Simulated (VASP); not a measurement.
# ZnAg in VASP: a series of runs

Runs on ZnAg. Level: PBEsol. Tasks: single point.

Program: VASP 6.6.1. These are calculated values, not measurements. Logs are shortened: lines on timing, memory, paths and dates and some standing lists are left out, and cuts for length are marked.

**1. The cell of the first run**

The typed cell holds 2 atoms: a = 3.003 Å, b = 3.003 Å, c = 3.364 Å, α = 90.00°, β = 90.00°, γ = 90.00°.

**2. Single point, PBEsol**

Input file INCAR:

```
SYSTEM = ZnAg
PREC = Accurate ; ENCUT = 520
EDIFF = 1E-6 ; ISMEAR = 0
SIGMA = 0.1 ; LREAL = .FALSE.
LASPH = .TRUE. ; NELM = 80
ALGO = Fast ; ISIF = 2
LWAVE = .FALSE. ; LCHARG = .FALSE.
GGA = PS ; NBANDS = 18
```

Input file KPOINTS:

```
regular mesh
0
G
  16 16 10
  0 0 0
```

Input file POSCAR:

```
ZnAg
1.0
    2.1234296172     -2.1232782177      0.0000000000
    2.1234296172      2.1232782177      0.0000000000
    0.0000000000      0.0000000000      3.3635877983
Zn Ag
1 1
Direct
    0.5000000000      0.5000000000      0.5000000000
    0.0000000000      0.0000000000      0.0000000000
```

Potentials or basis: VASP PAW PBE potentials, release 64 (Zn, Ag).

Run with:

```sh
$ cat potpaw_PBE.64/Zn/POTCAR potpaw_PBE.64/Ag/POTCAR > POTCAR
$ mpirun -np 1 vasp_std > vasp.out
```

OUTCAR:

```text
SYSTEM = ZnAg
   PREC = Accurate
   ENCUT = 520
   EDIFF = 1E-6
   ISMEAR = 0
   LREAL = .FALSE.
   LASPH = .TRUE.
   NELM = 80
   ISIF = 2
   GGA = PS

 ion  position               nearest neighbor table
   1  0.500  0.500  0.500-   2 2.71   2 2.71   2 2.71   2 2.71   2 2.71   2 2.71   2 2.71   2 2.71

   2  0.000  0.000  0.000-   1 2.71   1 2.71   1 2.71   1 2.71   1 2.71   1 2.71   1 2.71   1 2.71

  LATTYP: Found a base centered orthorhombic cell.
 ALAT       =     4.2465564354
 B/A-ratio  =     1.0000713046
 C/A-ratio  =     0.7920742016

  Lattice vectors:

 A1 = (  -2.1234296172,  -2.1232782177,   0.0000000000)
 A2 = (   2.1234296172,  -2.1232782177,   0.0000000000)
 A3 = (   0.0000000000,   0.0000000000,   3.3635877983)

Analysis of symmetry for initial positions (statically):
=====================================================================
 Subroutine PRICEL returns:
 Original cell was already a primitive cell.

 Routine SETGRP: Setting up the symmetry group for a
 base centered orthorhombic supercell.

 Subroutine GETGRP returns: Found  8 space group operations
 (whereof  8 operations were pure point group operations)
 out of a pool of  8 trial point group operations.

The static configuration has the point symmetry D_2h.

Analysis of symmetry for dynamics (positions and initial velocities):
=====================================================================
 Subroutine PRICEL returns:
 Original cell was already a primitive cell.

 Routine SETGRP: Setting up the symmetry group for a
 base centered orthorhombic supercell.

 Subroutine GETGRP returns: Found  8 space group operations
 (whereof  8 operations were pure point group operations)
 out of a pool of  8 trial point group operations.

The dynamic configuration has the point symmetry D_2h.

 Subroutine INISYM returns: Found  8 space group operations
 (whereof  8 operations are pure point group operations),
 and found     1 'primitive' translations

----------------------------------------------------------------------------------------

                                     Primitive cell

  volume of cell :      30.3304

  direct lattice vectors                    reciprocal lattice vectors
     2.123429617 -2.123278218  0.000000000     0.235468129 -0.235484919  0.000000000
     2.123429617  2.123278218  0.000000000     0.235468129  0.235484919  0.000000000
     0.000000000  0.000000000  3.363587798     0.000000000  0.000000000  0.297301590

  length of vectors
     3.002875910  3.002875910  3.363587798     0.333014095  0.333014095  0.297301590

  position of ions in fractional coordinates (direct lattice)
     0.500000000  0.500000000  0.500000000
     0.000000000  0.000000000  0.000000000

  ion indices of the primitive-cell ions
   primitive index   ion index
                 1           1
                 2           2

----------------------------------------------------------------------------------------

 KPOINTS: regular mesh

Automatic generation of k-mesh.
 Grid dimensions read from file:
 generate k-points for:   16   16   10

 Generating k-lattice:

  Cartesian coordinates                     Fractional coordinates (reciprocal lattice)
     0.014716758 -0.014717807  0.000000000     0.062500000  0.000000000  0.000000000
     0.014716758  0.014717807  0.000000000     0.000000000  0.062500000  0.000000000
     0.000000000  0.000000000  0.029730159     0.000000000  0.000000000  0.100000000

  Length of vectors
     0.020813381  0.020813381  0.029730159

  Shift w.r.t. Gamma in fractional coordinates (k-lattice)
     0.000000000  0.000000000  0.000000000

 Subroutine IBZKPT returns following result:
 ===========================================

 Found    438 irreducible k-points:

 Following reciprocal coordinates:
            Coordinates               Weight
  0.000000  0.000000  0.000000      1.000000
  0.062500 -0.000000  0.000000      4.000000
  0.125000 -0.000000  0.000000      4.000000
  0.187500 -0.000000  0.000000      4.000000
  0.250000 -0.000000  0.000000      4.000000
  0.312500 -0.000000  0.000000      4.000000
[... 16 lines left out ...]
 -0.125000  0.062500  0.000000      4.000000
 -0.062500  0.062500  0.000000      2.000000
 [... further k-points ...]
   k-points           NKPTS =    438   k-points in BZ     NKDIM =    438   number of bands    NBANDS=     18
   number of dos      NEDOS =    301   number of ions     NIONS =      2
   total plane-waves  NPLWV =  16128
   dimension x,y,z NGX =    24 NGY =   24 NGZ =   28
   dimension x,y,z NGXF=    48 NGYF=   48 NGZF=   56
   ions per type =               1   1
   NGX,Y,Z   is equivalent  to a cutoff of  13.29, 13.29, 13.84 a.u.
   NGXF,Y,Z  is equivalent  to a cutoff of  26.57, 26.57, 27.68 a.u.
 SYSTEM =  ZnAg
   PREC   = accura    normal or accurate (medium, high low for compatibility)
   ISTART =      0    job   : 0-new  1-cont  2-samecut
   ICHARG =      2    charge: 1-file 2-atom 10-const
   ISPIN  =      1    spin polarized calculation?
   LNONCOLLINEAR =      F non collinear calculations
   LSORBIT =      F    spin-orbit coupling
   LASPH  =      T    aspherical Exc in radial PAW
   ENCUT  =  520.0 eV  38.22 Ry    6.18 a.u.   5.58  5.58  6.25*2*pi/ulx,y,z
   NELM   =     80;   NELMIN=  2; NELMDL= -5     # of ELM steps
   EDIFF  = 0.1E-05   stopping-criterion for ELM
   LREAL  =      F    real-space projection
   EDIFFG = 0.1E-04   stopping-criterion for IOM
   NSW    =      0    number of steps for IOM
   IBRION =     -1    ionic relax: 0-MD 1-quasi-New 2-CG
   NFREE  =      0    steps in history (QN), initial steepest desc. (CG)
   ISIF   =      2    stress and relaxation
   ISYM   =      2    0-nonsym 1-usesym 2-fastsym
   POTIM  = 0.5000    time-step for ionic-motion
   TEBEG  =    0.0;   TEEND  =   0.0 temperature during run
   PSTRESS=    0.0 pullay stress
   NELECT =      23.0000    total number of electrons
   NUPDOWN=      -1.0000    fix difference up-down
   EMIN   =  10.00;   EMAX   =-10.00  energy-range for DOS
   EFERMI =   0.00;   METHOD = LEGACY
   ISMEAR =     0;   SIGMA  =   0.10  broadening in eV -4-tet -1-fermi 0-gaus
   EFERMI_NEDOS =   21; number of points for ismear=-14 and -15
   IALGO  =     68    algorithm
   IMIX   =      4    mixing-type and parameters
     AMIX     =   0.40;   BMIX     =  1.00
     AMIX_MAG =   1.60;   BMIX_MAG =  1.00
  volume/ion in A,a.u.               =      15.17       102.34
  Fermi-wavevector in a.u.,A,eV,Ry     =   1.492880  2.821134 30.323182  2.228691
  Thomas-Fermi vector in A             =   2.605352
   LORBIT       =      0    0 simple, 1 ext, 2 COOP (PROOUT), +10 PAW based schemes
   GGA     = PS    functional components
   LHFCALC =     F    Hartree Fock is set to
   AEXX    =    0.0000 exact exchange contribution
   IVDW    =     0    specifies the selected vdW correction
   LEPSILON=     F    determine dielectric tensor
   LRPA    =     F    only Hartree local field effects (RPA)
 non-spin polarized calculation
 RMM-DIIS sequential band-by-band and
 Gauss-broadening in eV      SIGMA  =   0.10
  energy-cutoff  :      520.00
  volume of cell :       30.33
 maximum number of plane-waves:       836
   NGX = 11   NGY = 11   NGZ = 13

 number of electron      23.0000006 magnetization

 Free energy of the ion-electron system (eV)
  ---------------------------------------------------
  ext. energy  EPLUGINS =         0.00000000
  ---------------------------------------------------
  free energy    TOTEN  =        -5.01808700 eV

  energy without entropy =       -5.01525810  energy(sigma->0) =       -5.01667255

 E-fermi :   6.6070     XC(G=0): -12.4448

 val. band max:        6.6046680429   @ k =   0.3750   0.2500   0.1000
 cond. band min:       6.6098607356   @ k =   0.5000   0.5000   0.2000
 fundamental gap:      0.0051926926
 Fermi energy:         6.6070311119

 k-point     1 :       0.0000    0.0000    0.0000
  band No.  band energies     occupation
      1      -3.1929      2.00000
      2      -1.4746      2.00000
      3      -1.4463      2.00000
      4      -0.8293      2.00000
      5      -0.8291      2.00000
      6      -0.6683      2.00000
[... 10 lines left out ...]
     17      19.0839      0.00000
     18      24.8319      0.00000

 k-point     2 :       0.0625   -0.0000    0.0000
  band No.  band energies     occupation
      1      -3.1214      2.00000
      2      -1.4566      2.00000
      3      -1.4275      2.00000
      4      -0.8326      2.00000
      5      -0.8225      2.00000
      6      -0.6725      2.00000
[... 10 lines left out ...]
     17      19.7029      0.00000
     18      24.7534      0.00000

 k-point     3 :       0.1250   -0.0000    0.0000
  band No.  band energies     occupation
      1      -2.9093      2.00000
      2      -1.4092      2.00000
      3      -1.3688      2.00000
      4      -0.8420      2.00000
      5      -0.8032      2.00000
      6      -0.6843      2.00000
[... 10 lines left out ...]
     17      21.3581      0.00000
     18      24.2767      0.00000

 k-point     4 :       0.1875   -0.0000    0.0000
  band No.  band energies     occupation
      1      -2.5661      2.00000
      2      -1.3414      2.00000
      3      -1.2744      2.00000
      4      -0.8553      2.00000
      5      -0.7739      2.00000
      6      -0.7017      2.00000
[... 10 lines left out ...]
     17      23.1693      0.00000
     18      23.3875      0.00000

 k-point     5 :       0.2500   -0.0000    0.0000
  band No.  band energies     occupation
      1      -2.1129      2.00000
      2      -1.2584      2.00000
      3      -1.1540      2.00000
      4      -0.8697      2.00000
      5      -0.7385      2.00000
      6      -0.7215      2.00000
[... 10 lines left out ...]
     17      21.7714      0.00000
     18      22.6202      0.00000

 k-point     6 :       0.3125   -0.0000    0.0000
  band No.  band energies     occupation
      1      -1.6085      2.00000
      2      -1.1662      2.00000
      3      -0.9958      2.00000
      4      -0.8824      2.00000
      5      -0.7407      2.00000
      6      -0.7023      2.00000
[... 10 lines left out ...]
     17      20.3163      0.00000
     18      21.5599      0.00000

 k-point     7 :       0.3750   -0.0000    0.0000
  band No.  band energies     occupation
      1      -1.2469      2.00000
      2      -1.0695      2.00000
      3      -0.8916      2.00000
      4      -0.7565      2.00000
      5      -0.6821      2.00000
      6      -0.6709      2.00000
[... 10 lines left out ...]
     17      18.9417      0.00000
     18      20.6184      0.00000

 k-point     8 :       0.4375    0.0000    0.0000
  band No.  band energies     occupation
      1      -1.1269      2.00000
      2      -0.9943      2.00000
      3      -0.8968      2.00000
      4      -0.7667      2.00000
      5      -0.6495      2.00000
      6      -0.2330      2.00000
[... 10 lines left out ...]
     17      18.9951      0.00000
     18      19.9020      0.00000
[... 229 lines left out ...]
     17      19.7193      0.00000
     18      20.2862      0.00000

 k-point    20 :      -0.3125    0.0625    0.0000
  band No.  band energies     occupation
      1      -1.5699      2.00000
      2      -1.1571      2.00000
      3      -0.9982      2.00000
      4      -0.9025      2.00000
      5      -0.7141      2.00000
      6      -0.7099      2.00000
[... 10 lines left out ...]
     17      20.3567      0.00000
     18      21.5090      0.00000

 k-point    21 :      -0.2500    0.0625    0.0000
  band No.  band energies     occupation
      1      -2.0558      2.00000
      2      -1.2439      2.00000
      3      -1.1440      2.00000
      4      -0.8912      2.00000
      5      -0.7339      2.00000
      6      -0.7196      2.00000
[... 10 lines left out ...]
     17      21.8169      0.00000
     18      22.6316      0.00000

 k-point    22 :      -0.1875    0.0625    0.0000
  band No.  band energies     occupation
      1      -2.5007      2.00000
      2      -1.3242      2.00000
      3      -1.2613      2.00000
      4      -0.8766      2.00000
      5      -0.7607      2.00000
      6      -0.7047      2.00000
[... 10 lines left out ...]
     17      23.2372      0.00000
     18      23.4069      0.00000

 k-point    23 :      -0.1250    0.0625    0.0000
  band No.  band energies     occupation
      1      -2.8401      2.00000
      2      -1.3907      2.00000
      3      -1.3533      2.00000
      4      -0.8606      2.00000
      5      -0.7863      2.00000
      6      -0.6885      2.00000
[... 10 lines left out ...]
     17      21.3944      0.00000
     18      24.4289      0.00000

 k-point    24 :      -0.0625    0.0625    0.0000
  band No.  band energies     occupation
      1      -3.0503      2.00000
      2      -1.4382      2.00000
      3      -1.4097      2.00000
      4      -0.8447      2.00000
      5      -0.8083      2.00000
      6      -0.6768      2.00000
[... 10 lines left out ...]
     17      19.8751      0.00000
     18      24.7266      0.00000

 [... further k-points ...]

------------------------ aborting loop because EDIFF is reached ----------------------------------------

  FORCE on cell =-STRESS in cart. coord.  units (eV):
  Direction    XX          YY          ZZ          XY          YZ          ZX
  --------------------------------------------------------------------------------------
  -------------------------------------------------------------------------------------
  Total        0.0168384      0.0179795      0.0265159     -0.0000000      0.0000000      0.0000000
  in kB        0.8894736      0.9497540      1.4006823     -0.0000000      0.0000000      0.0000000
  external PRESSURE =       1.0799700 kB  Pullay stress =       0.0000000 kB

 VOLUME and BASIS-vectors are now :
 -----------------------------------------------------------------------------
  energy-cutoff  :      520.00
  volume of cell :       30.33
      direct lattice vectors                 reciprocal lattice vectors
     2.123429617 -2.123278218  0.000000000     0.235468129 -0.235484919  0.000000000
     2.123429617  2.123278218  0.000000000     0.235468129  0.235484919  0.000000000
     0.000000000  0.000000000  3.363587798     0.000000000  0.000000000  0.297301590

 POSITION                                       TOTAL-FORCE (eV/Angst)
 -----------------------------------------------------------------------------------
      2.12343      0.00000      1.68179         0.000000     -0.000000      0.000000
      0.00000      0.00000      0.00000        -0.000000      0.000000      0.000000
 -----------------------------------------------------------------------------------
    total drift:                                0.000000      0.000000     -0.000000

  FREE ENERGIE OF THE ION-ELECTRON SYSTEM (eV)
  ---------------------------------------------------
  free  energy   TOTEN  =        -5.0180870020 eV

  energy  without entropy=       -5.0152580972  energy(sigma->0) =       -5.01667255
```

It took 65 s on 1 thread of Intel Xeon 6975P-C (Granite Rapids), shared host; peak memory 0.35 GiB.

Results:

| Property | Result |
| --- | --- |
| Free energy | -5.0181 eV |
| Pressure | 0.1 GPa |
| Band gap on the k mesh | zero (an odd number of electrons rules out a gap without spin polarisation) |

Levels at points of the mesh, in eV from the Fermi level:
```csv
k point,band 9,band 10,band 11,band 12,band 13,band 14,band 15,band 16
"(0.00, 0.00, 0.00)",-4.42,-4.42,-4.28,3.23,6.57,6.57,8.75,12.19
"(0.50, 0.00, 0.00)",-5.13,-4.95,-4.58,-2.24,9.35,9.66,9.77,12.07
"(0.50, 0.50, 0.00)",-4.70,-3.79,-1.31,-1.31,2.20,3.18,9.52,11.97
"(0.00, 0.00, 0.50)",-5.06,-5.06,-4.38,-3.45,11.12,11.12,11.53,12.24
"(0.50, 0.00, 0.50)",-4.48,-4.11,-2.09,-1.85,1.24,2.02,11.95,14.22
"(0.50, 0.50, 0.50)",-4.17,-3.77,1.89,4.06,4.06,4.39,4.47,4.47
```

Caveat: the PAW data sets were made with another functional, which shifts forces and pressure a little.

**3. Single point, PBEsol**

This run uses another cell than the first one, of 15.44 Å³/atom.

Input file INCAR:

```
PREC = Accurate
ENCUT = 520
EDIFF = 1E-6
ISMEAR = 0
SIGMA = 0.1
LREAL = False
LASPH = True
NELM = 60
ALGO = Fast
ISIF = 2
LWAVE = False
LCHARG = False
GGA = PS
NBANDS = 18
```

Input file KPOINTS:

```
Automatic mesh
0
Gamma
  16 16 10
```

Input file POSCAR:

```
ZnAg
1.0
    2.1358624692     -2.1357788532      0.0000000000
    2.1358624692      2.1357788532      0.0000000000
    0.0000000000      0.0000000000      3.3853519740
Zn Ag
1 1
Direct
    0.5000000000      0.5000000000      0.5000000000
    0.0000000000      0.0000000000      0.0000000000
```

Potentials or basis: VASP PAW PBE potentials, release 64 (Zn, Ag).

Run with:

```sh
$ cat potpaw_PBE.64/Zn/POTCAR potpaw_PBE.64/Ag/POTCAR > POTCAR
$ mpirun -np 1 vasp_std > vasp.out
```

Run time: 69 s. Hardware: 1 thread of Intel Xeon 6975P-C (Granite Rapids), shared host; peak memory 0.34 GiB.

It converged, with:

```yaml
Free_energy: -5.0153 eV
Pressure: -1.8 GPa
Band_gap_on_the_k_mesh: zero (an odd number of electrons rules out a gap without spin polarisation)
```

Stress tensor (GPa, compression positive):
```
-1.85  0.00  0.00
 0.00 -1.85  0.00
 0.00  0.00 -1.77
```

Levels at points of the mesh, in eV from the Fermi level:
```
           k point  band 8  band 9  band 10  band 11  band 12  band 13  band 14  band 15  band 16  band 17
(0.00, 0.00, 0.00)   -5.44   -4.38    -4.38    -4.24     3.21     6.52     6.52     8.58    12.07    12.29
(0.50, 0.00, 0.00)   -5.55   -5.06    -4.90    -4.53    -2.24     9.21     9.57     9.66    11.91    12.26
(0.50, 0.50, 0.00)   -4.66   -4.66    -3.76    -1.25    -1.25     2.11     3.11     9.42    11.87    11.87
(0.00, 0.00, 0.50)   -5.89   -4.99    -4.99    -4.34    -3.43    10.97    10.97    11.47    12.12    12.12
(0.50, 0.00, 0.50)   -4.58   -4.44    -4.07    -2.02    -1.78     1.16     1.95    11.82    14.13    14.15
(0.50, 0.50, 0.50)   -6.25   -4.13    -3.75     1.82     4.03     4.03     4.37     4.40     4.40     5.50
```

Caveat: the PAW data sets were made with another functional, which shifts forces and pressure a little.

The gap in the log of VASP goes by the Fermi energy; the results here count the filled bands.